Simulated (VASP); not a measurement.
# K3Cd (Fm-3m) in VASP: further runs, part 2 of 2

VASP 6.6.1. The steps go on from the part before.

## 3. Single point, PBEsol

The input, INCAR:

```
ALGO = Normal ; EDIFF = 1E-6
ENCUT = 500 ; GGA = PS
GGA_COMPAT = F ; ISIF = 2
ISMEAR = -1 ; LASPH = T
LCHARG = F ; LREAL = F
LWAVE = F ; NBANDS = 28
NELM = 120 ; PREC = Accurate
SIGMA = 0.1
```

The input, KPOINTS:

```
k-points
0
Gamma
  3 3 3
```

The input, POSCAR:

```
K3Cd
1.0
    0.0000000000      4.6103400000      4.6103400000
    4.6103400000      0.0000000000      4.6103400000
    4.6103400000      4.6103400000      0.0000000000
K Cd
3 1
Direct
    0.2500000000      0.2500000000      0.2500000000
    0.7500000000      0.7500000000      0.7500000000
    0.5000000000      0.5000000000      0.5000000000
    0.0000000000      0.0000000000      0.0000000000
```

Potentials or basis: VASP PAW PBE potentials, release 64 (K_sv, Cd).

Launch:

```console
$ cat potpaw_PBE.64/K_sv/POTCAR potpaw_PBE.64/Cd/POTCAR > POTCAR
$ mpirun -np 1 vasp_std > vasp.out
```

OUTCAR:

```text
EDIFF = 1E-6
   ENCUT = 500
   GGA = PS
   ISIF = 2
   ISMEAR = -1
   LASPH = T
   LREAL = F
   NELM = 120
   PREC = Accurate

 ion  position               nearest neighbor table
   1  0.250  0.250  0.250-
   2  0.750  0.750  0.750-
   3  0.500  0.500  0.500-
   4  0.000  0.000  0.000-

  LATTYP: Found a face centered cubic cell.
 ALAT       =     9.2206800000

  Lattice vectors:

 A1 = (   0.0000000000,   4.6103400000,   4.6103400000)
 A2 = (   4.6103400000,   0.0000000000,   4.6103400000)
 A3 = (   4.6103400000,   4.6103400000,   0.0000000000)

Analysis of symmetry for initial positions (statically):
=====================================================================
 Subroutine PRICEL returns:
 Original cell was already a primitive cell.

 Routine SETGRP: Setting up the symmetry group for a
 face centered cubic supercell.

 Subroutine GETGRP returns: Found 48 space group operations
 (whereof 48 operations were pure point group operations)
 out of a pool of 48 trial point group operations.

The static configuration has the point symmetry O_h .

Analysis of symmetry for dynamics (positions and initial velocities):
=====================================================================
 Subroutine PRICEL returns:
 Original cell was already a primitive cell.

 Routine SETGRP: Setting up the symmetry group for a
 face centered cubic supercell.

 Subroutine GETGRP returns: Found 48 space group operations
 (whereof 48 operations were pure point group operations)
 out of a pool of 48 trial point group operations.

The dynamic configuration has the point symmetry O_h .

 Subroutine INISYM returns: Found 48 space group operations
 (whereof 48 operations are pure point group operations),
 and found     1 'primitive' translations

----------------------------------------------------------------------------------------

                                     Primitive cell

  volume of cell :     195.9877

  direct lattice vectors                    reciprocal lattice vectors
     0.000000000  4.610340000  4.610340000    -0.108451871  0.108451871  0.108451871
     4.610340000  0.000000000  4.610340000     0.108451871 -0.108451871  0.108451871
     4.610340000  4.610340000  0.000000000     0.108451871  0.108451871 -0.108451871

  length of vectors
     6.520005355  6.520005355  6.520005355     0.187844151  0.187844151  0.187844151

  position of ions in fractional coordinates (direct lattice)
     0.250000000  0.250000000  0.250000000
     0.750000000  0.750000000  0.750000000
     0.500000000  0.500000000  0.500000000
     0.000000000  0.000000000  0.000000000

  ion indices of the primitive-cell ions
   primitive index   ion index
                 1           1
                 2           2
                 3           3
                 4           4

----------------------------------------------------------------------------------------

 KPOINTS: k-points

Automatic generation of k-mesh.
 Grid dimensions read from file:
 generate k-points for:    3    3    3

 Generating k-lattice:

  Cartesian coordinates                     Fractional coordinates (reciprocal lattice)
    -0.036150624  0.036150624  0.036150624     0.333333333  0.000000000  0.000000000
     0.036150624 -0.036150624  0.036150624     0.000000000  0.333333333  0.000000000
     0.036150624  0.036150624 -0.036150624     0.000000000  0.000000000  0.333333333

  Length of vectors
     0.062614717  0.062614717  0.062614717

  Shift w.r.t. Gamma in fractional coordinates (k-lattice)
     0.000000000  0.000000000  0.000000000

 Subroutine IBZKPT returns following result:
 ===========================================

 Found      4 irreducible k-points:

 Following reciprocal coordinates:
            Coordinates               Weight
  0.000000  0.000000  0.000000      1.000000
  0.333333  0.000000  0.000000      8.000000
  0.333333  0.333333  0.000000      6.000000
 -0.333333  0.333333  0.000000     12.000000
   k-points           NKPTS =      4   k-points in BZ     NKDIM =      4   number of bands    NBANDS=     28
   number of dos      NEDOS =    301   number of ions     NIONS =      4
   total plane-waves  NPLWV = 110592
   dimension x,y,z NGX =    48 NGY =   48 NGZ =   48
   dimension x,y,z NGXF=    96 NGYF=   96 NGZF=   96
   ions per type =               3   1
   NGX,Y,Z   is equivalent  to a cutoff of  12.24, 12.24, 12.24 a.u.
   NGXF,Y,Z  is equivalent  to a cutoff of  24.48, 24.48, 24.48 a.u.
 SYSTEM =  unknown system
   PREC   = accura    normal or accurate (medium, high low for compatibility)
   ISTART =      0    job   : 0-new  1-cont  2-samecut
   ICHARG =      2    charge: 1-file 2-atom 10-const
   ISPIN  =      1    spin polarized calculation?
   LNONCOLLINEAR =      F non collinear calculations
   LSORBIT =      F    spin-orbit coupling
   LASPH  =      T    aspherical Exc in radial PAW
   ENCUT  =  500.0 eV  36.75 Ry    6.06 a.u.  11.89 11.89 11.89*2*pi/ulx,y,z
   NELM   =    120;   NELMIN=  2; NELMDL= -5     # of ELM steps
   EDIFF  = 0.1E-05   stopping-criterion for ELM
   LREAL  =      F    real-space projection
   EDIFFG = 0.1E-04   stopping-criterion for IOM
   NSW    =      0    number of steps for IOM
   IBRION =     -1    ionic relax: 0-MD 1-quasi-New 2-CG
   NFREE  =      0    steps in history (QN), initial steepest desc. (CG)
   ISIF   =      2    stress and relaxation
   ISYM   =      2    0-nonsym 1-usesym 2-fastsym
   POTIM  = 0.5000    time-step for ionic-motion
   TEBEG  =    0.0;   TEEND  =   0.0 temperature during run
   PSTRESS=    0.0 pullay stress
   NELECT =      39.0000    total number of electrons
   NUPDOWN=      -1.0000    fix difference up-down
   EMIN   =  10.00;   EMAX   =-10.00  energy-range for DOS
   EFERMI =   0.00;   METHOD = LEGACY
   ISMEAR =    -1;   SIGMA  =   0.10  broadening in eV -4-tet -1-fermi 0-gaus
   EFERMI_NEDOS =   21; number of points for ismear=-14 and -15
   IALGO  =     38    algorithm
   IMIX   =      4    mixing-type and parameters
     AMIX     =   0.40;   BMIX     =  1.00
     AMIX_MAG =   1.60;   BMIX_MAG =  1.00
  volume/ion in A,a.u.               =      49.00       330.65
  Fermi-wavevector in a.u.,A,eV,Ry     =   0.955770  1.806143 12.428873  0.913496
  Thomas-Fermi vector in A             =   2.084638
   LORBIT       =      0    0 simple, 1 ext, 2 COOP (PROOUT), +10 PAW based schemes
   GGA     = PS    functional components
   LHFCALC =     F    Hartree Fock is set to
   AEXX    =    0.0000 exact exchange contribution
   IVDW    =     0    specifies the selected vdW correction
   LEPSILON=     F    determine dielectric tensor
   LRPA    =     F    only Hartree local field effects (RPA)
 non-spin polarized calculation
  energy-cutoff  :      500.00
  volume of cell :      195.99
 maximum number of plane-waves:      4988
   NGX = 23   NGY = 23   NGZ = 23

 number of electron      39.0000007 magnetization

 Free energy of the ion-electron system (eV)
  ---------------------------------------------------
  ext. energy  EPLUGINS =         0.00000000
  ---------------------------------------------------
  free energy    TOTEN  =        -4.50913760 eV

  energy without entropy =       -4.44172212  energy(sigma->0) =       -4.47542986

 E-fermi :   0.7810     XC(G=0):  -6.9399

 val. band max:       -0.1245919618   @ k =  -0.3333   0.3333   0.0000
 cond. band min:       1.0034954601   @ k =   0.3333   0.3333   0.0000
 fundamental gap:      1.1280874220
 Fermi energy:         0.7809870846

 k-point     1 :       0.0000    0.0000    0.0000
  band No.  band energies     occupation
      1     -31.5993      2.00000
      2     -31.1719      2.00000
      3     -31.1672      2.00000
      4     -15.1627      2.00000
      5     -15.1627      2.00000
      6     -15.1627      2.00000
[... 20 lines left out ...]
     27       2.8633      0.00000
     28       4.7056      0.00000

 k-point     2 :       0.3333    0.0000    0.0000
  band No.  band energies     occupation
      1     -31.5990      2.00000
      2     -31.1709      2.00000
      3     -31.1685      2.00000
      4     -15.1663      2.00000
      5     -15.1663      2.00000
      6     -15.1638      2.00000
[... 20 lines left out ...]
     27       3.2877      0.00000
     28       4.2715      0.00000

 k-point     3 :       0.3333    0.3333    0.0000
  band No.  band energies     occupation
      1     -31.5989      2.00000
      2     -31.1710      2.00000
      3     -31.1685      2.00000
      4     -15.1709      2.00000
      5     -15.1709      2.00000
      6     -15.1577      2.00000
[... 20 lines left out ...]
     27       3.8269      0.00000
     28       4.4063      0.00000

 k-point     4 :      -0.3333    0.3333    0.0000
  band No.  band energies     occupation
      1     -31.5988      2.00000
      2     -31.1698      2.00000
      3     -31.1698      2.00000
      4     -15.1704      2.00000
      5     -15.1688      2.00000
      6     -15.1626      2.00000
[... 20 lines left out ...]
     27       3.9352      0.00000
     28       4.4622      0.00000

------------------------ aborting loop because EDIFF is reached ----------------------------------------

  FORCE on cell =-STRESS in cart. coord.  units (eV):
  Direction    XX          YY          ZZ          XY          YZ          ZX
  --------------------------------------------------------------------------------------
  -------------------------------------------------------------------------------------
  Total       -0.3498755     -0.3498755     -0.3498755      0.0000000      0.0000000      0.0000000
  in kB       -2.8601923     -2.8601923     -2.8601923      0.0000000      0.0000000      0.0000000
  external PRESSURE =      -2.8601923 kB  Pullay stress =       0.0000000 kB

 VOLUME and BASIS-vectors are now :
 -----------------------------------------------------------------------------
  energy-cutoff  :      500.00
  volume of cell :      195.99
      direct lattice vectors                 reciprocal lattice vectors
     0.000000000  4.610340000  4.610340000    -0.108451871  0.108451871  0.108451871
     4.610340000  0.000000000  4.610340000     0.108451871 -0.108451871  0.108451871
     4.610340000  4.610340000  0.000000000     0.108451871  0.108451871 -0.108451871

 POSITION                                       TOTAL-FORCE (eV/Angst)
 -----------------------------------------------------------------------------------
      2.30517      2.30517      2.30517         0.000000      0.000000      0.000000
      6.91551      6.91551      6.91551        -0.000000     -0.000000     -0.000000
      4.61034      4.61034      4.61034        -0.000000      0.000000      0.000000
      0.00000      0.00000      0.00000        -0.000000      0.000000      0.000000
 -----------------------------------------------------------------------------------
    total drift:                               -0.000000     -0.000000     -0.000000

  FREE ENERGIE OF THE ION-ELECTRON SYSTEM (eV)
  ---------------------------------------------------
  free  energy   TOTEN  =        -4.5091376018 eV

  energy  without entropy=       -4.4417221248  energy(sigma->0) =       -4.47542986
```

Wall time 27 s (1 thread of Intel Xeon 8481C, shared host); peak memory 0.31 GiB.

What came out:

* Free energy: -4.5091 eV
* Pressure: -0.3 GPa
* Band gap on the k mesh: zero (an odd number of electrons rules out a gap without spin polarisation)

Caveat: the k points lie up to 0.39 Å⁻¹ apart, too coarse for converged energies and pressures of a metal; the PAW data sets were made with another functional, which shifts forces and pressure a little.

## 4. Single point, PBEsol

The input, INCAR:

```
SYSTEM = K3Cd
PREC = Accurate
ENCUT = 500
EDIFF = 1E-6
ISMEAR = -1
SIGMA = 0.1
LREAL = .False.
LASPH = .True.
NELM = 120
ALGO = Normal
ISIF = 2
LWAVE = .False.
LCHARG = .True.
GGA = PS
LELF = .True.
LVHAR = .True.
NBANDS = 28
GGA_COMPAT = .False.
```

The input, KPOINTS:

```
Automatic mesh
0
Gamma
  4 4 4
  0 0 0
```

POSCAR is that of step 3.

Potentials or basis: VASP PAW PBE potentials, release 64 (K_sv, Cd).

Launch:

```console
$ cat potpaw_PBE.64/K_sv/POTCAR potpaw_PBE.64/Cd/POTCAR > POTCAR
$ mpirun -np 1 vasp_std > vasp.out
```

OUTCAR:

```text
SYSTEM = K3Cd
   PREC = Accurate
   ENCUT = 500
   EDIFF = 1E-6
   ISMEAR = -1
   LREAL = .False.
   LASPH = .True.
   NELM = 120
   ISIF = 2
   GGA = PS

 ion  position               nearest neighbor table
   1  0.250  0.250  0.250-
   2  0.750  0.750  0.750-
   3  0.500  0.500  0.500-
   4  0.000  0.000  0.000-

  LATTYP: Found a face centered cubic cell.
 ALAT       =     9.2206800000

  Lattice vectors:
[... 421 lines left out ...]

  FORCE on cell =-STRESS in cart. coord.  units (eV):
  Direction    XX          YY          ZZ          XY          YZ          ZX
  --------------------------------------------------------------------------------------
  -------------------------------------------------------------------------------------
  Total       -0.1935956     -0.1935956     -0.1935956      0.0000000      0.0000000     -0.0000000
  in kB       -1.5826221     -1.5826221     -1.5826221      0.0000000      0.0000000     -0.0000000
  external PRESSURE =      -1.5826221 kB  Pullay stress =       0.0000000 kB

 VOLUME and BASIS-vectors are now :
 -----------------------------------------------------------------------------
  energy-cutoff  :      500.00
  volume of cell :      195.99
      direct lattice vectors                 reciprocal lattice vectors
     0.000000000  4.610340000  4.610340000    -0.108451871  0.108451871  0.108451871
     4.610340000  0.000000000  4.610340000     0.108451871 -0.108451871  0.108451871
     4.610340000  4.610340000  0.000000000     0.108451871  0.108451871 -0.108451871

 POSITION                                       TOTAL-FORCE (eV/Angst)
 -----------------------------------------------------------------------------------
      2.30517      2.30517      2.30517        -0.000000     -0.000000     -0.000000
      6.91551      6.91551      6.91551         0.000000      0.000000      0.000000
      4.61034      4.61034      4.61034         0.000000     -0.000000     -0.000000
      0.00000      0.00000      0.00000         0.000000     -0.000000     -0.000000
 -----------------------------------------------------------------------------------
    total drift:                               -0.000000     -0.000000     -0.000000

  FREE ENERGIE OF THE ION-ELECTRON SYSTEM (eV)
  ---------------------------------------------------
  free  energy   TOTEN  =        -4.3815466970 eV

  energy  without entropy=       -4.2919700890  energy(sigma->0) =       -4.33675839
```

Wall time 52 s (1 thread of Intel Xeon 8481C, shared host); peak memory 0.32 GiB.

Results:

```
Free energy            : -4.3815 eV
Pressure               : -0.2 GPa
Band gap on the k mesh : zero (an odd number of electrons rules out a gap without spin polarisation)
```

Levels at points of the mesh, in eV from the Fermi level:
| k point | band 15 | band 16 | band 17 | band 18 | band 19 | band 20 | band 21 | band 22 | band 23 | band 24 |
| --- | --- | --- | --- | --- | --- | --- | --- | --- | --- | --- |
| (0.00, 0.00, 0.00) | -8.46 | -8.46 | -8.46 | -3.86 | 0.92 | 0.94 | 0.94 | 0.94 | 2.19 | 2.19 |
| (0.50, 0.00, 0.00) | -8.46 | -8.46 | -8.46 | -3.24 | -1.26 | 0.74 | 0.74 | 1.62 | 2.22 | 2.22 |
| (0.50, 0.50, 0.00) | -8.46 | -8.46 | -8.46 | -3.10 | -0.92 | 0.43 | 0.55 | 0.55 | 1.14 | 3.38 |

Caveat: the PAW data sets were made with another functional, which shifts forces and pressure a little.

## 5. Summary

```csv
k mesh,gap on the mesh (eV),pressure (GPa)
5 × 5 × 5,none,-0.1
3 × 3 × 3,none,-0.3
4 × 4 × 4,none,-0.2
```

Alike in all rows: task single point; level PBEsol; potentials or basis VASP PAW PBE potentials, release 64 (K_sv, Cd); no spin polarisation; cell as given; cutoff (eV) 500; smearing fermi-dirac 0.1 eV.

Caveats: some runs use coarse meshes; the PAW data sets were made with another functional, which shifts forces and pressure a little.

Absolute energies hang on the potentials; compare differences alone.

The gap in the log of VASP goes by the Fermi energy; the results here count the filled bands.